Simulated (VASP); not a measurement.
# RbAsO3 (Pm-3m) in VASP: further runs

RbAsO3 is run at these levels: PBEsol; tasks: single point.

Program: VASP 6.6.1. These are calculated values, not measurements. Logs are shortened: lines on timing, memory, paths and dates and some standing lists are left out, and cuts for length are marked.

## Step 1: The cell of the first run

The structure is cubic, space group Pm-3m (No. 221). The conventional cell has a = 3.974 Å, b = 3.974 Å, c = 3.974 Å, α = 90.00°, β = 90.00°, γ = 90.00°. Rb (site symmetry m-3m) has 12 O at 2.81 Å and 8 As at 3.44 Å within 3.7 Å. Within 2.6 Å of As (site symmetry m-3m) lie 6 O at 1.99 Å. Within 2.6 Å of O (site symmetry 4/mmm) lie 2 As at 1.99 Å.

## Step 2: Single point, PBEsol

Input file INCAR:

```
SYSTEM = RbAsO3
PREC     = Accurate       ! precision mode
ENCUT    = 600            ! plane-wave cutoff, eV
EDIFF    = 1E-6           ! SCF threshold, eV
ISMEAR   = -1             ! smearing method
SIGMA    = 0.1            ! smearing width, eV
LREAL    = .FALSE.        ! projectors in reciprocal space
LASPH    = .TRUE.         ! aspherical terms in the spheres
NELM     = 120            ! most SCF steps
ALGO     = Normal         ! electronic algorithm
ISIF     = 2              ! what is computed and relaxed
LWAVE    = .FALSE.        ! write WAVECAR
LCHARG   = .FALSE.        ! write CHGCAR
GGA      = PS             ! functional
NBANDS   = 24             ! bands
GGA_COMPAT= .FALSE.
```

Input file KPOINTS:

```
regular mesh
0
G
  4 4 4
  0 0 0
```

Input file POSCAR:

```
RbAsO3
1.0
    3.9741262995      0.0000000000      0.0000000000
    0.0000000000      3.9741262995      0.0000000000
    0.0000000000      0.0000000000      3.9741262995
Rb As O
1 1 3
Direct
    0.0000000000      0.0000000000      0.0000000000
    0.5000000000      0.5000000000      0.5000000000
    0.5000000000      0.5000000000      0.0000000000
    0.5000000000      0.0000000000      0.5000000000
    0.0000000000      0.5000000000      0.5000000000
```

Potentials or basis: VASP PAW PBE potentials, release 64 (Rb_sv, As, O).

On the command line:

```bash
cat potpaw_PBE.64/Rb_sv/POTCAR potpaw_PBE.64/As/POTCAR potpaw_PBE.64/O/POTCAR > POTCAR
mpirun -np 1 vasp_std > vasp.out
```

OUTCAR:

```text
SYSTEM = RbAsO3
   PREC = Accurate
   ENCUT = 600
   EDIFF = 1E-6
   ISMEAR = -1
   LREAL = .FALSE.
   LASPH = .TRUE.
   NELM = 120
   ISIF = 2
   GGA = PS

 ion  position               nearest neighbor table
   1  0.000  0.000  0.000-   3 2.81   4 2.81   5 2.81   4 2.81   5 2.81   3 2.81   5 2.81   5 2.81
                             3 2.81   4 2.81   4 2.81   3 2.81   2 3.44   2 3.44   2 3.44   2 3.44
   2  0.500  0.500  0.500-   3 1.99   4 1.99   5 1.99   3 1.99   4 1.99   5 1.99   1 3.44   1 3.44
                             1 3.44   1 3.44   1 3.44   1 3.44   1 3.44   1 3.44
   3  0.500  0.500  0.000-   2 1.99   2 1.99   1 2.81   1 2.81   1 2.81   1 2.81
   4  0.500  0.000  0.500-   2 1.99   2 1.99   1 2.81   1 2.81   1 2.81   1 2.81
   5  0.000  0.500  0.500-   2 1.99   2 1.99   1 2.81   1 2.81   1 2.81   1 2.81

  LATTYP: Found a simple cubic cell.
 ALAT       =     3.9741262995

  Lattice vectors:

 A1 = (   3.9741262995,   0.0000000000,   0.0000000000)
 A2 = (   0.0000000000,   3.9741262995,   0.0000000000)
 A3 = (   0.0000000000,   0.0000000000,   3.9741262995)

Analysis of symmetry for initial positions (statically):
=====================================================================
 Subroutine PRICEL returns:
 Original cell was already a primitive cell.

 Routine SETGRP: Setting up the symmetry group for a
 simple cubic supercell.

 Subroutine GETGRP returns: Found 48 space group operations
 (whereof 48 operations were pure point group operations)
 out of a pool of 48 trial point group operations.

The static configuration has the point symmetry O_h .

Analysis of symmetry for dynamics (positions and initial velocities):
=====================================================================
 Subroutine PRICEL returns:
 Original cell was already a primitive cell.

 Routine SETGRP: Setting up the symmetry group for a
 simple cubic supercell.

 Subroutine GETGRP returns: Found 48 space group operations
 (whereof 48 operations were pure point group operations)
 out of a pool of 48 trial point group operations.

The dynamic configuration has the point symmetry O_h .

 Subroutine INISYM returns: Found 48 space group operations
 (whereof 48 operations are pure point group operations),
 and found     1 'primitive' translations

----------------------------------------------------------------------------------------

                                     Primitive cell

  volume of cell :      62.7661

  direct lattice vectors                    reciprocal lattice vectors
     3.974126299  0.000000000  0.000000000     0.251627635  0.000000000  0.000000000
     0.000000000  3.974126299  0.000000000     0.000000000  0.251627635  0.000000000
     0.000000000  0.000000000  3.974126299     0.000000000  0.000000000  0.251627635

  length of vectors
     3.974126299  3.974126299  3.974126299     0.251627635  0.251627635  0.251627635

  position of ions in fractional coordinates (direct lattice)
     0.000000000  0.000000000  0.000000000
     0.500000000  0.500000000  0.500000000
     0.500000000  0.500000000  0.000000000
     0.500000000  0.000000000  0.500000000
     0.000000000  0.500000000  0.500000000

  ion indices of the primitive-cell ions
   primitive index   ion index
                 1           1
                 2           2
                 3           3
                 4           4
                 5           5

----------------------------------------------------------------------------------------

 KPOINTS: regular mesh

Automatic generation of k-mesh.
 Grid dimensions read from file:
 generate k-points for:    4    4    4

 Generating k-lattice:

  Cartesian coordinates                     Fractional coordinates (reciprocal lattice)
     0.062906909  0.000000000  0.000000000     0.250000000  0.000000000  0.000000000
     0.000000000  0.062906909  0.000000000     0.000000000  0.250000000  0.000000000
     0.000000000  0.000000000  0.062906909     0.000000000  0.000000000  0.250000000

  Length of vectors
     0.062906909  0.062906909  0.062906909

  Shift w.r.t. Gamma in fractional coordinates (k-lattice)
     0.000000000  0.000000000  0.000000000

 Subroutine IBZKPT returns following result:
 ===========================================

 Found     10 irreducible k-points:

 Following reciprocal coordinates:
            Coordinates               Weight
  0.000000  0.000000  0.000000      1.000000
  0.250000  0.000000  0.000000      6.000000
  0.500000  0.000000  0.000000      3.000000
  0.250000  0.250000  0.000000     12.000000
  0.500000  0.250000  0.000000     12.000000
  0.500000  0.500000  0.000000      3.000000
  0.250000  0.250000  0.250000      8.000000
  0.500000  0.250000  0.250000     12.000000
  0.500000  0.500000  0.250000      6.000000
  0.500000  0.500000  0.500000      1.000000
   k-points           NKPTS =     10   k-points in BZ     NKDIM =     10   number of bands    NBANDS=     24
[... 74 lines left out ...]
      1     -20.9455      2.00000
      2     -16.6587      2.00000
      3     -13.9071      2.00000
      4     -13.9071      2.00000
      5      -5.7446      2.00000
      6      -5.7446      2.00000
[... 16 lines left out ...]
     23      11.9562      0.00000
     24      12.8926      0.00000

 k-point     2 :       0.2500    0.0000    0.0000
  band No.  band energies     occupation
      1     -20.8818      2.00000
      2     -16.5134      2.00000
      3     -14.3185      2.00000
      4     -13.8937      2.00000
      5      -5.6883      2.00000
      6      -5.4700      2.00000
[... 16 lines left out ...]
     23      12.2550      0.00000
     24      12.4852      0.00000

 k-point     3 :       0.5000    0.0000    0.0000
  band No.  band energies     occupation
      1     -20.8158      2.00000
      2     -16.3086      2.00000
      3     -14.7745      2.00000
      4     -13.8803      2.00000
      5      -6.1359      2.00000
      6      -5.0269      2.00000
[... 16 lines left out ...]
     23      13.7635      0.00000
     24      14.4263      0.00000

 k-point     4 :       0.2500    0.2500    0.0000
  band No.  band energies     occupation
      1     -20.8318      2.00000
      2     -16.3057      2.00000
      3     -14.4419      2.00000
      4     -14.1336      2.00000
      5      -6.9280      2.00000
      6      -5.3451      2.00000
[... 16 lines left out ...]
     23      12.5884      0.00000
     24      13.0410      0.00000

 k-point     5 :       0.5000    0.2500    0.0000
  band No.  band energies     occupation
      1     -20.7805      2.00000
      2     -15.9915      2.00000
      3     -14.8296      2.00000
      4     -14.2152      2.00000
      5      -7.5701      2.00000
      6      -5.1824      2.00000
[... 16 lines left out ...]
     23      13.8517      0.00000
     24      13.9421      0.00000

 k-point     6 :       0.5000    0.5000    0.0000
  band No.  band energies     occupation
      1     -20.7445      2.00000
      2     -15.3564      2.00000
      3     -14.8861      2.00000
      4     -14.8861      2.00000
      5      -8.2585      2.00000
      6      -5.3116      2.00000
[... 16 lines left out ...]
     23      14.0689      0.00000
     24      14.0689      0.00000

 k-point     7 :       0.2500    0.2500    0.2500
  band No.  band energies     occupation
      1     -20.7923      2.00000
      2     -16.0722      2.00000
      3     -14.4113      2.00000
      4     -14.4113      2.00000
      5      -8.1190      2.00000
      6      -5.4096      2.00000
[... 16 lines left out ...]
     23      12.8781      0.00000
     24      14.1462      0.00000

 k-point     8 :       0.5000    0.2500    0.2500
  band No.  band energies     occupation
      1     -20.7519      2.00000
      2     -15.6977      2.00000
      3     -14.8363      2.00000
      4     -14.3802      2.00000
      5      -8.8268      2.00000
      6      -5.4805      2.00000
[... 16 lines left out ...]
     23      13.5255      0.00000
     24      14.5307      0.00000

 k-point     9 :       0.5000    0.5000    0.2500
  band No.  band energies     occupation
      1     -20.7229      2.00000
      2     -15.1110      2.00000
      3     -14.8442      2.00000
      4     -14.8442      2.00000
      5      -9.6251      2.00000
      6      -5.6064      2.00000
[... 16 lines left out ...]
     23      13.8801      0.00000
     24      14.1947      0.00000

 k-point    10 :       0.5000    0.5000    0.5000
  band No.  band energies     occupation
      1     -20.7011      2.00000
      2     -14.8015      2.00000
      3     -14.8015      2.00000
      4     -14.8015      2.00000
      5     -10.6549      2.00000
      6      -5.8759      2.00000
[... 16 lines left out ...]
     23      13.5531      0.00000
     24      15.0211      0.00000

------------------------ aborting loop because EDIFF is reached ----------------------------------------

  FORCE on cell =-STRESS in cart. coord.  units (eV):
  Direction    XX          YY          ZZ          XY          YZ          ZX
  --------------------------------------------------------------------------------------
  -------------------------------------------------------------------------------------
  Total       -3.0094634     -3.0094634     -3.0094634      0.0000000     -0.0000000      0.0000000
  in kB      -76.8200621    -76.8200621    -76.8200621      0.0000000     -0.0000000      0.0000000
  external PRESSURE =     -76.8200621 kB  Pullay stress =       0.0000000 kB

 VOLUME and BASIS-vectors are now :
 -----------------------------------------------------------------------------
  energy-cutoff  :      600.00
  volume of cell :       62.77
      direct lattice vectors                 reciprocal lattice vectors
     3.974126299  0.000000000  0.000000000     0.251627635  0.000000000  0.000000000
     0.000000000  3.974126299  0.000000000     0.000000000  0.251627635  0.000000000
     0.000000000  0.000000000  3.974126299     0.000000000  0.000000000  0.251627635

 POSITION                                       TOTAL-FORCE (eV/Angst)
 -----------------------------------------------------------------------------------
      0.00000      0.00000      0.00000         0.000000      0.000000      0.000000
      1.98706      1.98706      1.98706         0.000000      0.000000      0.000000
      1.98706      1.98706      0.00000         0.000000      0.000000      0.000000
      1.98706      0.00000      1.98706         0.000000      0.000000      0.000000
      0.00000      1.98706      1.98706         0.000000      0.000000      0.000000
 -----------------------------------------------------------------------------------
    total drift:                                0.000000     -0.000000     -0.000000

  FREE ENERGIE OF THE ION-ELECTRON SYSTEM (eV)
  ---------------------------------------------------
  free  energy   TOTEN  =       -27.0217324932 eV

  energy  without entropy=      -26.9484527861  energy(sigma->0) =      -26.98509264
```

Wall time 25 s (1 thread of Intel Xeon 8259CL, shared host); peak memory 0.19 GiB.

What came out:

```
Free energy            : -27.0217 eV
Pressure               : -7.7 GPa
Band gap on the k mesh : zero (bands 16 and 17 overlap by 0.52 eV)
```

Levels at points of the mesh, in eV from the Fermi level:
| k point | band 12 | band 13 | band 14 | band 15 | band 16 | band 17 | band 18 | band 19 | band 20 | band 21 |
| --- | --- | --- | --- | --- | --- | --- | --- | --- | --- | --- |
| (0.00, 0.00, 0.00) | -0.91 | -0.91 | -0.91 | -0.42 | -0.42 | -0.42 | 8.21 | 8.21 | 8.67 | 9.76 |
| (0.50, 0.00, 0.00) | -1.41 | -1.10 | -1.10 | -1.03 | -1.03 | 1.19 | 6.14 | 9.69 | 9.69 | 9.90 |
| (0.50, 0.50, 0.00) | -1.70 | -1.70 | -1.18 | -1.18 | 0.06 | 3.36 | 5.12 | 5.12 | 9.06 | 10.88 |
| (0.50, 0.50, 0.50) | -1.65 | -1.65 | 0.11 | 0.11 | 0.11 | 3.84 | 3.84 | 3.84 | 5.35 | 11.36 |

Caveat: the k points lie up to 0.40 Å⁻¹ apart, too coarse for converged energies and pressures of a metal; the PAW data sets were made with another functional, which shifts forces and pressure a little.

## Step 3: Single point, PBEsol

This run uses another cell than the first one, of 12.88 Å³/atom.

Input file INCAR:

```
SYSTEM = RbAsO3
PREC = Accurate ; ENCUT = 600
EDIFF = 1E-6 ; ISMEAR = -1
SIGMA = 0.1 ; LREAL = .FALSE.
LASPH = .TRUE. ; NELM = 120
ALGO = Normal ; ISIF = 2
LWAVE = .FALSE. ; LCHARG = .FALSE.
GGA = PS ; NBANDS = 24
GGA_COMPAT = .FALSE.
```

KPOINTS is that of step 2.

Edit POSCAR of step 2 so:

```diff
@@ -2,5 +2,5 @@
 1.0
-    3.9741262995      0.0000000000      0.0000000000
-    0.0000000000      3.9741262995      0.0000000000
-    0.0000000000      0.0000000000      3.9741262995
+    4.0082406402      0.0000000000      0.0000000000
+    0.0000000000      4.0082406402      0.0000000000
+    0.0000000000      0.0000000000      4.0082406402
 Rb As O
```

Potentials or basis: VASP PAW PBE potentials, release 64 (Rb_sv, As, O).

On the command line:

```bash
cat potpaw_PBE.64/Rb_sv/POTCAR potpaw_PBE.64/As/POTCAR potpaw_PBE.64/O/POTCAR > POTCAR
mpirun -np 1 vasp_std > vasp.out
```

Run time: 27 s. Hardware: 1 thread of Intel Xeon 8259CL, shared host; peak memory 0.18 GiB.

The run converged. Its results:

```
Free energy            : -26.9378 eV
Pressure               : -9.4 GPa
Band gap on the k mesh : zero (bands 16 and 17 overlap by 0.52 eV)
```

Levels at points of the mesh, in eV from the Fermi level:
```
           k point  band 13  band 14  band 15  band 16  band 17  band 18  band 19  band 20
(0.00, 0.00, 0.00)    -0.84    -0.84    -0.39    -0.39    -0.39     8.23     8.23     8.52
(0.50, 0.00, 0.00)    -1.04    -1.04    -0.95    -0.95     1.08     5.96     9.49     9.49
(0.50, 0.50, 0.00)    -1.60    -1.14    -1.14     0.10     3.17     4.98     4.98     8.88
(0.50, 0.50, 0.50)    -1.62     0.14     0.14     0.14     3.74     3.74     3.74     5.09
```

Caveat: the k points lie up to 0.39 Å⁻¹ apart, too coarse for converged energies and pressures of a metal; the PAW data sets were made with another functional, which shifts forces and pressure a little.

## Step 4: Single point, PBEsol

This run uses another cell than the first one, of 13.21 Å³/atom.

Input file INCAR:

```
SYSTEM = RbAsO3
ALGO     = Normal         ! electronic algorithm
EDIFF    = 1E-6           ! SCF threshold, eV
ENCUT    = 600            ! plane-wave cutoff, eV
GGA      = PS             ! functional
GGA_COMPAT= .FALSE.      
ISIF     = 2              ! what is computed and relaxed
ISMEAR   = -1             ! smearing method
LASPH    = .TRUE.         ! aspherical terms in the spheres
LCHARG   = .FALSE.        ! write CHGCAR
LREAL    = .FALSE.        ! projectors in reciprocal space
LWAVE    = .FALSE.        ! write WAVECAR
NBANDS   = 24             ! bands
NELM     = 120            ! most SCF steps
PREC     = Accurate       ! precision mode
SIGMA    = 0.1            ! smearing width, eV
```

Input file KPOINTS:

```
k-points
0
G
  4 4 4
  0 0 0
```

Edit POSCAR of step 3 so:

```diff
@@ -2,5 +2,5 @@
 1.0
-    4.0082406402      0.0000000000      0.0000000000
-    0.0000000000      4.0082406402      0.0000000000
-    0.0000000000      0.0000000000      4.0082406402
+    4.0417839624      0.0000000000      0.0000000000
+    0.0000000000      4.0417839624      0.0000000000
+    0.0000000000      0.0000000000      4.0417839624
 Rb As O
```

On the command line:

```bash
cat potpaw_PBE.64/Rb_sv/POTCAR potpaw_PBE.64/As/POTCAR potpaw_PBE.64/O/POTCAR > POTCAR
mpirun -np 1 vasp_std > vasp.out
```

Run time: 29 s. Hardware: 1 thread of Intel Xeon 8259CL, shared host; peak memory 0.18 GiB.

It converged, with:

| Quantity | Value |
| --- | --- |
| Free energy | -26.8378 eV |
| Pressure | -10.8 GPa |
| Band gap on the k mesh | zero (bands 16 and 17 overlap by 0.53 eV) |

Levels at points of the mesh, in eV from the Fermi level:
| k point | band 13 | band 14 | band 15 | band 16 | band 17 | band 18 | band 19 | band 20 |
| --- | --- | --- | --- | --- | --- | --- | --- | --- |
| (0.00, 0.00, 0.00) | -0.78 | -0.78 | -0.36 | -0.36 | -0.36 | 8.26 | 8.26 | 8.38 |
| (0.50, 0.00, 0.00) | -0.98 | -0.98 | -0.88 | -0.88 | 0.98 | 5.79 | 9.29 | 9.29 |
| (0.50, 0.50, 0.00) | -1.50 | -1.11 | -1.11 | 0.13 | 3.00 | 4.85 | 4.85 | 8.71 |
| (0.50, 0.50, 0.50) | -1.59 | 0.16 | 0.16 | 0.16 | 3.64 | 3.64 | 3.64 | 4.85 |

Caveat: the k points lie up to 0.39 Å⁻¹ apart, too coarse for converged energies and pressures of a metal; the PAW data sets were made with another functional, which shifts forces and pressure a little.

## Step 5: Overview

| cell | gap on the mesh (eV) | pressure (GPa) |
| --- | --- | --- |
| a = 3.974 Å, 5 atoms | none | -7.7 |
| a = 4.008 Å, 5 atoms | none | -9.4 |
| a = 4.042 Å, 5 atoms | none | -10.8 |

Alike in all rows: task single point; level PBEsol; potentials or basis VASP PAW PBE potentials, release 64 (Rb_sv, As, O); no spin polarisation; k mesh 4 × 4 × 4; cutoff (eV) 600; smearing fermi-dirac 0.1 eV.

Caveats: all runs use coarse meshes; the PAW data sets were made with another functional, which shifts forces and pressure a little.

Total energies depend on the potentials used, so only differences within one code and one set of settings carry meaning.
